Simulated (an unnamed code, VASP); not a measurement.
# AlN: VASP beside the unnamed code

Aim: how closely do two programs agree when they are given the same cell, functional and k mesh? The cell is taken from a series of runs on this material, whose earlier steps may have relaxed, scaled, displaced or heated it; both programs get it as it stands.

Calculated with the unnamed code; plane waves, with VASP 6.6.1 beside it; PBE.

## (1) Starting point

It takes space group Imm2 (No. 44, orthorhombic). The conventional cell has a = 2.989 Å, b = 3.098 Å, c = 4.500 Å, α = 90.00°, β = 90.00°, γ = 90.00°. Nearest to N lie 4 Al at 1.88 to 1.90 Å. Nearest to Al lie 4 N at 1.88 to 1.90 Å. Farther neighbours and most contacts between anions are not listed.

Coordinates:

```xyz
2
Lattice="-0.0388 2.1520 2.2502 2.1520 -0.0388 2.2502 2.1132 2.1132 0.0000" Properties=species:S:1:pos:R:3 pbc="T T T"
N     1.0566    1.0566    1.1358
Al    2.1132    2.1132    4.4895
```

## (2) VASP: zone-centre phonons, PBE, pair 1

Second derivatives magnify differences that forces hide, and they need a tight electronic threshold.

Lines of VASP's logs that name or quote its potential files are left out.

File INCAR:

```
SYSTEM = AlN
PREC = Accurate
ENCUT = 600
EDIFF = 1E-08
NELM = 120
ISMEAR = 0
SIGMA = 0.01
LREAL = .FALSE.
ALGO = Normal
GGA = PE
NBANDS = 10
LORBIT = 11
LWAVE = .FALSE.
LCHARG = .FALSE.
ISIF = 2
IBRION = 8
LASPH = .TRUE.
GGA_COMPAT = .FALSE.
EFERMI = MIDGAP
KPAR = 2
```

File POSCAR:

```
AlN
1.0
   -0.0387557769      2.1519636730      2.2501574862
    2.1519636730     -0.0387557769      2.2501574862
    2.1132078960      2.1132078960      0.0000000000
N Al
1 1
Direct
    0.2523927993      0.2523927993      0.2476072007
    0.9976072007      0.9976072007      0.0023927993
```

File KPOINTS:

```
Automatic mesh
0
Gamma
12 12 12
0 0 0
```

The projector-augmented-wave data sets are N and Al (PBE family, release 64).

Launch:

```console
$ mpirun -np 2 vasp_std
```

Numbers of over 12 decimals in the logs are rounded to 6 here.

The program printed:

```text
[banner, memory and clock lines left out]
running    2 mpi-ranks, on    1 nodes
 distrk:  each k-point on    1 cores,    2 groups
 distr:  one band on    1 cores,    1 groups

 POSCAR found type information on POSCAR N Al
 POSCAR found :  2 types and       2 ions
 LDA part: xc-table for (Slater+PW92), standard interpolation
 POSCAR, INCAR and KPOINTS ok, starting setup
 FFT: planning ... GRIDC
 FFT: planning ... GRID_SOFT
 FFT: planning ... GRID
 WAVECAR not read
 entering main loop
       N       E                     dE             d eps       ncg     rms          rms(c)
DAV:   1     0.156186716783E+02    0.15619E+02   -0.42981E+03  5640   0.760E+02
DAV:   2    -0.160375075714E+02   -0.31656E+02   -0.30273E+02  6846   0.161E+02
DAV:   3    -0.171872732679E+02   -0.11498E+01   -0.11478E+01  6750   0.306E+01
DAV:   4    -0.171934323302E+02   -0.61591E-02   -0.61586E-02  6372   0.229E+00
DAV:   5    -0.171935057473E+02   -0.73417E-04   -0.73417E-04  6484   0.245E-01    0.861E+00
DAV:   6    -0.148254399132E+02    0.23681E+01   -0.12321E+01  6776   0.199E+01    0.285E+00
DAV:   7    -0.148194570368E+02    0.59829E-02   -0.14873E-01  6174   0.326E+00    0.201E+00
DAV:   8    -0.148138436248E+02    0.56134E-02   -0.25075E-02  5896   0.178E+00    0.517E-01
DAV:   9    -0.148128744277E+02    0.96920E-03   -0.25624E-03  6528   0.356E-01    0.221E-01
DAV:  10    -0.148129354651E+02   -0.61037E-04   -0.44451E-04  6150   0.147E-01    0.203E-02
DAV:  11    -0.148129406239E+02   -0.51588E-05   -0.20001E-05  6386   0.324E-02    0.103E-02
DAV:  12    -0.148129408135E+02   -0.18957E-06   -0.77069E-07  6248   0.778E-03    0.296E-03
DAV:  13    -0.148129408099E+02    0.36534E-08   -0.22122E-07  6376   0.314E-03    0.660E-04
DAV:  14    -0.148129408100E+02   -0.19139E-09   -0.10335E-08  3428   0.841E-04
   1 F= -.14812941E+02 E0= -.14812941E+02  d E =0.000000E+00
 Linear response reoptimize wavefunctions to high precision
DAV:   1    -0.148129408091E+02    0.95974E-09   -0.12629E-09  4466   0.309E-04
DAV:   2    -0.148129408091E+02    0.62528E-12   -0.76848E-11  3116   0.945E-05
 Linear response DOF=           4
 Linear response progress:
  Degree of freedom:   1/  4
       N       E                     dE             d eps       ncg     rms          rms(c)
RMM:   1    -0.234314465175E+00   -0.23431E+00    0.21815E-01 34839   0.330E+00
RMM:   2    -0.235404681214E+00   -0.10902E-02   -0.23351E-03 26668   0.466E-01    0.176E-01
RMM:   3    -0.236433764043E+00   -0.10291E-02   -0.65958E-04 25934   0.185E-01    0.873E-02
RMM:   4    -0.238405886320E+00   -0.19721E-02   -0.56067E-04 25518   0.169E-01    0.236E-02
RMM:   5    -0.238458476003E+00   -0.52590E-04   -0.18079E-05 29068   0.399E-02    0.261E-03
RMM:   6    -0.238476395343E+00   -0.17919E-04   -0.22969E-07 29949   0.373E-03    0.109E-03
RMM:   7    -0.238471678790E+00    0.47166E-05   -0.54868E-08 29632   0.153E-03    0.937E-05
RMM:   8    -0.238470615091E+00    0.10637E-05   -0.39024E-08 30660   0.200E-04    0.543E-05
RMM:   9    -0.238470603906E+00    0.11185E-07   -0.39449E-08 30706   0.105E-04    0.426E-06
RMM:  10    -0.238470627885E+00   -0.23979E-07   -0.28009E-08 32268   0.431E-05    0.223E-06
RMM:  11    -0.238470634747E+00   -0.68619E-08   -0.20042E-08 28348   0.403E-05    0.204E-07
 first order change of Fermi-energy   0.12421E-03
 force on displaced ion       1 direction 1 : -14.229  -0.441  -0.002
 Linear response progress:
  Degree of freedom:   2/  4
       N       E                     dE             d eps       ncg     rms          rms(c)
RMM:   1    -0.234014923513E+00   -0.23401E+00    0.23505E-01 11128   0.331E+00
RMM:   2    -0.235533976566E+00   -0.15191E-02   -0.22606E-03  8597   0.455E-01    0.180E-01
RMM:   3    -0.236519728236E+00   -0.98575E-03   -0.70495E-04  8189   0.190E-01    0.890E-02
RMM:   4    -0.238496600013E+00   -0.19769E-02   -0.61304E-04  8209   0.174E-01    0.235E-02
RMM:   5    -0.238530124196E+00   -0.33524E-04   -0.19405E-05  9229   0.407E-02    0.259E-03
RMM:   6    -0.238549478268E+00   -0.19354E-04   -0.31156E-07  9439   0.379E-03    0.114E-03
RMM:   7    -0.238544221520E+00    0.52567E-05   -0.13201E-07  9333   0.155E-03    0.112E-04
RMM:   8    -0.238543422228E+00    0.79929E-06   -0.10763E-07  9679   0.210E-04    0.511E-05
RMM:   9    -0.238543446440E+00   -0.24212E-07   -0.10738E-07  9657   0.124E-04    0.767E-06
RMM:  10    -0.238543442726E+00    0.37135E-08   -0.10485E-07 10136   0.710E-05    0.210E-06
RMM:  11    -0.238543451936E+00   -0.92098E-08   -0.10617E-07  9020   0.652E-05    0.273E-07
RMM:  12    -0.238543451719E+00    0.21661E-09   -0.10673E-07  7024   0.623E-05    0.165E-07
RMM:  13    -0.238543451505E+00    0.21465E-09   -0.10795E-07  5214   0.623E-05    0.413E-08
 first order change of Fermi-energy   0.12980E+01
 force on displaced ion       1 direction 3 :  -0.000  -0.000 -15.238
 Linear response progress:
  Degree of freedom:   3/  4
       N       E                     dE             d eps       ncg     rms          rms(c)
RMM:   1    -0.592501035227E-02   -0.59250E-02   -0.51445E-03 42313   0.701E-01
RMM:   2    -0.527738563230E-02    0.64762E-03   -0.29882E-04 26829   0.158E-01    0.840E-02
RMM:   3    -0.519015251530E-02    0.87233E-04   -0.52397E-05 28037   0.532E-02    0.467E-02
RMM:   4    -0.520409625412E-02   -0.13944E-04   -0.48244E-05 27741   0.530E-02    0.817E-03
RMM:   5    -0.520307757613E-02    0.10187E-05   -0.18387E-06 28408   0.126E-02    0.964E-04
RMM:   6    -0.520146569486E-02    0.16119E-05   -0.38855E-08 29312   0.161E-03    0.454E-04
RMM:   7    -0.519991593365E-02    0.15498E-05   -0.28024E-08 28866   0.812E-04    0.524E-05
RMM:   8    -0.519991714378E-02   -0.12101E-08   -0.54434E-08 30097   0.844E-05    0.281E-05
 first order change of Fermi-energy   0.21837E-04
 force on displaced ion       2 direction 1 : -14.229  -0.439  -0.000
 Linear response progress:
  Degree of freedom:   4/  4
       N       E                     dE             d eps       ncg     rms          rms(c)
RMM:   1    -0.602121559903E-02   -0.60212E-02   -0.22697E-03 13325   0.732E-01
RMM:   2    -0.552662206320E-02    0.49459E-03   -0.28947E-04  8689   0.155E-01    0.879E-02
RMM:   3    -0.543668836116E-02    0.89934E-04   -0.65331E-05  8986   0.579E-02    0.482E-02
RMM:   4    -0.545822287563E-02   -0.21535E-04   -0.49880E-05  8826   0.526E-02    0.952E-03
RMM:   5    -0.546247365551E-02   -0.42508E-05   -0.89121E-07  9125   0.928E-03    0.353E-03
RMM:   6    -0.546137384201E-02    0.10998E-05   -0.43528E-07  8965   0.577E-03    0.540E-04
RMM:   7    -0.545976695217E-02    0.16069E-05   -0.11895E-08  9317   0.925E-04    0.890E-05
RMM:   8    -0.545962855141E-02    0.13840E-06   -0.73071E-10  9384   0.149E-04    0.432E-05
RMM:   9    -0.545962316108E-02    0.53903E-08   -0.77095E-10  9446   0.489E-05    0.303E-06
 first order change of Fermi-energy  -0.12971E+01
 force on displaced ion       2 direction 3 :  -0.000  -0.000 -15.238
 Linear response finished
```

Hardware: 2 MPI ranks of Intel Xeon Platinum 8375C at 2.90GHz (Ice Lake), shared host.

Parts of OUTCAR (step 2):

```text
ion  position               nearest neighbor table
   1  0.252  0.252  0.248-   2 1.88   2 1.88   2 1.90   2 1.90
   2  0.998  0.998  0.002-   1 1.88   1 1.88   1 1.90   1 1.90

  LATTYP: Found a body centered orthorhombic cell.
 ALAT       =     2.9885272666
 B/A-ratio  =     1.0366795686
 C/A-ratio  =     1.5058637820

 Subroutine GETGRP returns: Found  4 space group operations
 (whereof  4 operations were pure point group operations)

The static configuration has the point symmetry C_2v.

 Found    280 irreducible k-points:

   k-points           NKPTS =    280   k-points in BZ     NKDIM =    280   number of bands    NBANDS=     10

   dimension x,y,z NGX =    28 NGY =   28 NGZ =   24
   dimension x,y,z NGXF=    56 NGYF=   56 NGZF=   48

   ENCUT  =  600.0 eV  44.10 Ry    6.64 a.u.   6.22  6.22  5.97*2*pi/ulx,y,z

   NELECT =       8.0000    total number of electrons

 k-points in reciprocal lattice and weights: Automatic mesh
   0.00000000  0.00000000  0.00000000       0.001
   0.08333333 -0.00000000  0.00000000       0.002
   0.16666667 -0.00000000  0.00000000       0.002
   0.25000000  0.00000000  0.00000000       0.002
   0.33333333 -0.00000000  0.00000000       0.002
   0.41666667  0.00000000  0.00000000       0.002
   0.50000000  0.00000000  0.00000000       0.001
   0.08333333  0.08333333  0.00000000       0.001
   0.16666667  0.08333333  0.00000000       0.002
[...]
0.25000000  0.25000000  0.50000000       0.001
  -0.25000000  0.25000000  0.50000000       0.001

 average (electrostatic) potential at core
       1 -59.9208       2 -71.6299

  Total        0.8701873      0.8701873     -0.0415112      0.9137323     -0.0000000     -0.0000000
  in kB       66.9193090     66.9193090     -3.1923022     70.2680074     -0.0000000     -0.0000000
  external PRESSURE =      43.5487720 kB  Pullay stress =       0.0000000 kB

  energy-cutoff  :      600.00
  volume of cell :       20.83
      direct lattice vectors                 reciprocal lattice vectors
    -0.038755777  2.151963673  2.250157486    -0.228235523  0.228235523  0.222206669
     2.151963673 -0.038755777  2.250157486     0.228235523 -0.228235523  0.222206669
     2.113207896  2.113207896  0.000000000     0.236607104  0.236607104 -0.222206669

 POSITION                                       TOTAL-FORCE (eV/Angst)
 -----------------------------------------------------------------------------------
      1.05660      1.05660      1.13585         0.000000      0.000000      0.000970
      2.11321      2.11321      4.48955        -0.000000     -0.000000     -0.000970
 -----------------------------------------------------------------------------------
    total drift:                                0.000005      0.000005     -0.000159

 Eigenvectors and eigenvalues of the dynamical matrix
 ----------------------------------------------------

   1 f  =   20.100499 THz   126.295158 2PiTHz  670.480464 cm-1    83.128945 meV
             X         Y         Z           dx          dy          dz
      1.056604  1.056604  1.135847     0.000000    0.000000    0.811394
      2.113208  2.113208  4.489547    -0.000000   -0.000000   -0.584499

   2 f  =   19.721797 THz   123.915703 2PiTHz  657.848323 cm-1    81.562760 meV
             X         Y         Z           dx          dy          dz
      1.056604  1.056604  1.135847     0.573757    0.573757   -0.000000
      2.113208  2.113208  4.489547    -0.413283   -0.413283    0.000000

   3 f  =   19.120571 THz   120.138088 2PiTHz  637.793582 cm-1    79.076290 meV
             X         Y         Z           dx          dy          dz
      1.056604  1.056604  1.135847    -0.573736    0.573736    0.000000
      2.113208  2.113208  4.489547     0.413313   -0.413313   -0.000000

   4 f/i=    0.000037 THz     0.000234 2PiTHz    0.001242 cm-1     0.000154 meV
             X         Y         Z           dx          dy          dz
      1.056604  1.056604  1.135847    -0.000000    0.000000    0.584499
      2.113208  2.113208  4.489547    -0.000000    0.000000    0.811394

   5 f/i=    0.000337 THz     0.002120 2PiTHz    0.011252 cm-1     0.001395 meV
             X         Y         Z           dx          dy          dz
      1.056604  1.056604  1.135847     0.413312   -0.413313    0.000000
      2.113208  2.113208  4.489547     0.573736   -0.573736    0.000000

   6 f/i=    0.000662 THz     0.004159 2PiTHz    0.022077 cm-1     0.002737 meV
             X         Y         Z           dx          dy          dz
      1.056604  1.056604  1.135847     0.413283    0.413283   -0.000000
      2.113208  2.113208  4.489547     0.573757    0.573757   -0.000000

 ELASTIC MODULI CONTR FROM IONIC RELAXATION (kBar)
 Direction    XX          YY          ZZ          XY          YZ          ZX
 --------------------------------------------------------------------------------
 XX          -2.9473     -2.9473     -6.3982    -34.3224     -0.0000     -0.0000
 YY          -2.9473     -2.9473     -6.3982    -34.3224     -0.0000     -0.0000
 ZZ          -6.3982     -6.3982    -13.8897    -74.5095     -0.0000     -0.0000
 XY         -34.3224    -34.3224    -74.5095   -399.6975     -0.0000     -0.0000
 YZ          -0.0000     -0.0000     -0.0000     -0.0000   -442.2743    -97.8649
 ZX          -0.0000     -0.0000     -0.0000     -0.0000    -97.8649   -436.1828
 --------------------------------------------------------------------------------
```

## (3) the unnamed code: zone-centre phonons, PBE, pair 1

The unnamed code runs on its PAW soft_1 files.

The same cell, functional and mesh now go to the unnamed code, which takes its cutoff from its data sets.

File input.yaml:

```yaml
crystal:
  lattice:
    - [-0.0387557769, 2.151963673, 2.2501574862]
    - [2.151963673, -0.0387557769, 2.2501574862]
    - [2.113207896, 2.113207896, 0.0]
  atoms:
    - { symbol: "N", position: [0.2523927993, 0.2523927993, 0.2476072007] }
    - { symbol: Al, position: [-0.0023927993, -0.0023927993, 0.0023927993] }
kpoints:
  mp_grid: { grid: [12, 12, 12] }
hamiltonian:
  xc: pbe
  pseudopotentials: { kind: paw, paw: { folder: soft_1 } }
scf:
  occupations: { method: fixed }
output:
  eigenvalues: true
phonons:
  method: dfpt
```

Launch:

```console
$ dft run input.yaml --threads 4 --pin off --max-ram 10240MiB --backend cpu --events-out ev --progress --plain --runs-dir out
```

The program printed:

```text
zone centre: on kpoints.mp_grid the ground state, and the responses unless they are solved on pairs of k-points, stand on 476 of the mesh's 1728 k-points, reduced under 2 symmetry operations, with k and −k counted as one. Each operation leaves every solved displacement unchanged or reverses it
Engine: dft, aarch64-unknown-linux-gnu
Pseudopotentials: kind: paw
Pseudopotential: N, paw, valence charge 5, recommended cutoff 420 eV (normal), soft_1/N.paw
Pseudopotential: Al, paw, valence charge 3, recommended cutoff 420 eV (normal), soft_1/Al.paw
Functional definition: PBE
  parameter kappa = 0.804
  parameter beta = 0.066725
  exchange = pbe_x(kappa = kappa, mu = beta*pi^2/3)
  correlation = pbe_c(beta = beta)
Crystal: 2 atoms, lattice volume = 20.834 Å³
Basis set: ecut = 420 eV, 403 PW (Γ), exchange–correlation on 48×48×48 points (8 copies of the dense FFT grid, shifted against one another)
Bands: 8, of which v1, the nominal top of the filled ones, is band 4 counted from 1 (3 counted from 0)
Symmetry: 4 space group operations
k-points: 476 of 1728 (irreducible under 2 space group operations, time reversal used)
Non-local potential: N, projectors of the file, l = 0: 2, l = 1: 2, l = 2: 1
Non-local potential: Al, projectors of the file, l = 0: 2, l = 1: 2, l = 2: 1
PAW form: soft (Blöchl's): semilocal exchange-correlation on the pseudo side does not see the compensation charge
PAW one-centre angular grid: N, 110 points (default); XC on 64 Gauss nodes
PAW one-centre angular grid: Al, 110 points (default); XC on 64 Gauss nodes
Initial density: superposition of atomic densities (chi_scale 0.1, normalization cell, long waves kept (reshape's long-wave potential 0.00 eV rms))
Initial wavefunctions: pseudopotential atomic-orbital guess
Functional: x = pbe(κ = 0.804, μ = 0.219515), c = pbe(β = 0.066725)
SCF iter   1: F=—  HF=-925.628912 eV  |F-HF|=—  |Δ(HF+E_count)|=         —  Δρ=1.39e-1  dr2=4.93e0  ethr=3.10e-3  ⟨swp⟩=4.0  Hψ=24555  notcnv=0  defer=80
preconditioner: auto → none  [insulator: Δε(μ)=5.232 eV  Ē_g=16.546 eV  n_scr=0 (ndim 8)  ℏωp=23.0 eV  f_vac=0.000  ε∞_Penn≈2.9]
SCF iter   2: F=—  HF=-924.399914 eV  |F-HF|=—  |Δ(HF+E_count)|=    1.23e0  Δρ=7.77e-2  dr2=7.57e-1  ethr=3.10e-3  ⟨swp⟩=2.7  Hψ=11866  notcnv=0  defer=740
SCF iter   3: F=—  HF=-924.187770 eV  |F-HF|=—  |Δ(HF+E_count)|=   2.12e-1  Δρ=2.33e-2  dr2=5.71e-2  ethr=3.10e-3  ⟨swp⟩=2.4  Hψ=8323  notcnv=0  defer=827
SCF iter   4: F=—  HF=-924.180673 eV  |F-HF|=—  |Δ(HF+E_count)|=   7.10e-3  Δρ=1.28e-3  dr2=1.61e-4  ethr=7.14e-4  ⟨swp⟩=2.0  Hψ=5393  notcnv=0  defer=951
SCF iter   5: F=—  HF=-924.180624 eV  |F-HF|=—  |Δ(HF+E_count)|=   4.95e-5  Δρ=4.02e-4  dr2=8.73e-6  ethr=2.01e-6  ⟨swp⟩=2.7  Hψ=5997  notcnv=0  defer=950
SCF iter   6: F=—  HF=-924.180625 eV  |F-HF|=—  |Δ(HF+E_count)|=   1.35e-6  Δρ=3.98e-5  dr2=2.04e-7  ethr=1.09e-7  ⟨swp⟩=2.0  Hψ=5563  notcnv=0  defer=48
SCF iter   7: F=—  HF=-924.180626 eV  |F-HF|=—  |Δ(HF+E_count)|=   6.30e-7  Δρ=6.58e-6  dr2=5.07e-9  ethr=2.55e-9  ⟨swp⟩=2.3  Hψ=5507  notcnv=0  defer=22
SCF iter   8: F=—  HF=-924.180626 eV  |F-HF|=—  |Δ(HF+E_count)|=   7.97e-9  Δρ=9.69e-7  dr2=1.29e-10  ethr=6.34e-11  ⟨swp⟩=2.1  Hψ=5497  notcnv=0  defer=22
SCF iter   9: F=-924.180626 eV  HF=-924.180626 eV  |F-HF|=0.00e0  |Δ(HF+E_count)|=  4.09e-12  Δρ=1.34e-7  dr2=2.23e-12  ethr=1.25e-12  ⟨swp⟩=6.1  Hψ=20219  notcnv=0
SCF 1 converged in 9 iterations: F = -924.180626 eV  dr2 = 2.23e-12
  greatest PAW one-centre occupation: 0.790 electrons in one spin orbital (limit 2), on the N atom at site 0 (counted from 0), in its partial waves of l = 0
DFPT response loops at Γ: preconditioner auto → none (the input reference at scf.mixing.eps_inf says where Resta's filter doesn't serve); β = 0.50; Broyden in place of MSR1
SCF converged after 9 iterations
Free energy (F): -924.180626 eV
Harris-Foulkes:  -924.180626 eV  (|F-HF|=0.00e0)
Internal energy: -924.180626 eV  (E = F + TS)
E sigma→0 (E₀):  -924.180626 eV
Fermi energy:    7.223264 eV
--- Per-component energies (eV) ---
  E_band       = 15.425517
  E_kinetic    = 156.686673
  E_local      = -208.946171  (includes V_loc(G=0)·N_el)
  E_nonlocal   = 44.655511
  E_hartree    = 77.071382
  E_xc         = -99.055448
  E_vxc        = -106.989149  (∫ρ·V_xc dr)
  E_paw        = -597.900116  (= ΣΔE_a)
  E_vpaw       = -24.124972  (= ΣTr[D̂ρ^β])
  E_aug_tail   = 0.000874  (compensation charges beyond the density's cutoff)
  E_ewald      = -296.693330
  E_smearing   = -0.000000  (= −TS)
  E_closure    = -0.000000  (closes the sum)
  Σ components = -924.180626   (vs F -924.180626, Δ=0.00e0)
--- Band table (eV; the first three rows and the last of 476) ---
  k-point 0: bands = ["-7.9940", "6.8348", "6.8782", "7.2207", "11.1178", "19.0530", "19.6136", "20.0444"]
  k-point 1: bands = ["-7.8887", "6.4487", "6.8518", "6.9631", "11.5967", "19.1890", "19.5058", "19.8688"]
  k-point 2: bands = ["-7.5839", "5.2313", "6.7808", "6.7827", "12.5074", "18.8030", "19.4250", "19.6462"]
  k-point 475: bands = ["-5.4490", "1.7906", "5.1920", "5.7282", "10.4141", "16.0878", "20.3878", "22.7632"]
--- Phonons (Γ-DFPT): 4 representative perturbations + reference, on 476 of 1728 k-points (Σ response iterations 12) ---
  k mesh reduced under 2 symmetry operations, with k and −k counted as one. Each operation leaves every solved displacement unchanged or reverses it
  ASR residual: 4.170e-5 → 0.000e0 eV/Å²; symmetrization residual: 1.461e-7 eV/Å²
  ASR residual per site (eV/Å²): 1.89e-5 4.17e-5
  Γ frequencies (cm⁻¹): 0.00 0.00 0.00 636.99 656.78 669.58
  non-analytic LO–TO correction: not included (Born effective charges unavailable; polar crystals: no LO–TO splitting at Γ)
```

The job ended after 6.4 s (4 threads of Arm Neoverse V2, shared host; peak memory 0.48 GiB).

## (4) Side by side

Known differences besides the potentials themselves: fixed occupations in the unnamed code, narrow Gaussian smearing in VASP; the cutoff is 420 eV in the unnamed code and 600 eV in VASP. Total energies have different zeros and are not compared.

The two programs side by side:

| quantity | unnamed code | VASP | difference |
| --- | --- | --- | --- |
| optical mode 1 (cm⁻¹) | 637.0 | 637.8 | -0.13 % |
| optical mode 2 (cm⁻¹) | 656.8 | 657.8 | -0.16 % |
| optical mode 3 (cm⁻¹) | 669.6 | 670.5 | -0.13 % |

Modes are paired by rising frequency, not by their patterns, so a pair may set unlike modes beside each other; they are those without the splitting of longitudinal modes.

[end of part 1 of 2]

[Lines on the potential files, build, host, timing and source positions are cut from VASP's logs without a mark.]

[Logs are printed without paths, hosts, clocks, repeated set-up lines and the standing remarks that a program may print on its own settings, such as how far it seeks lower states.]

[Hosts, paths, dates, database ids (printed as entryN), source tags and the programs' standing remarks are cut or masked in the printed files.]

[VASP runs that did not converge can be left out without a line of their own.]
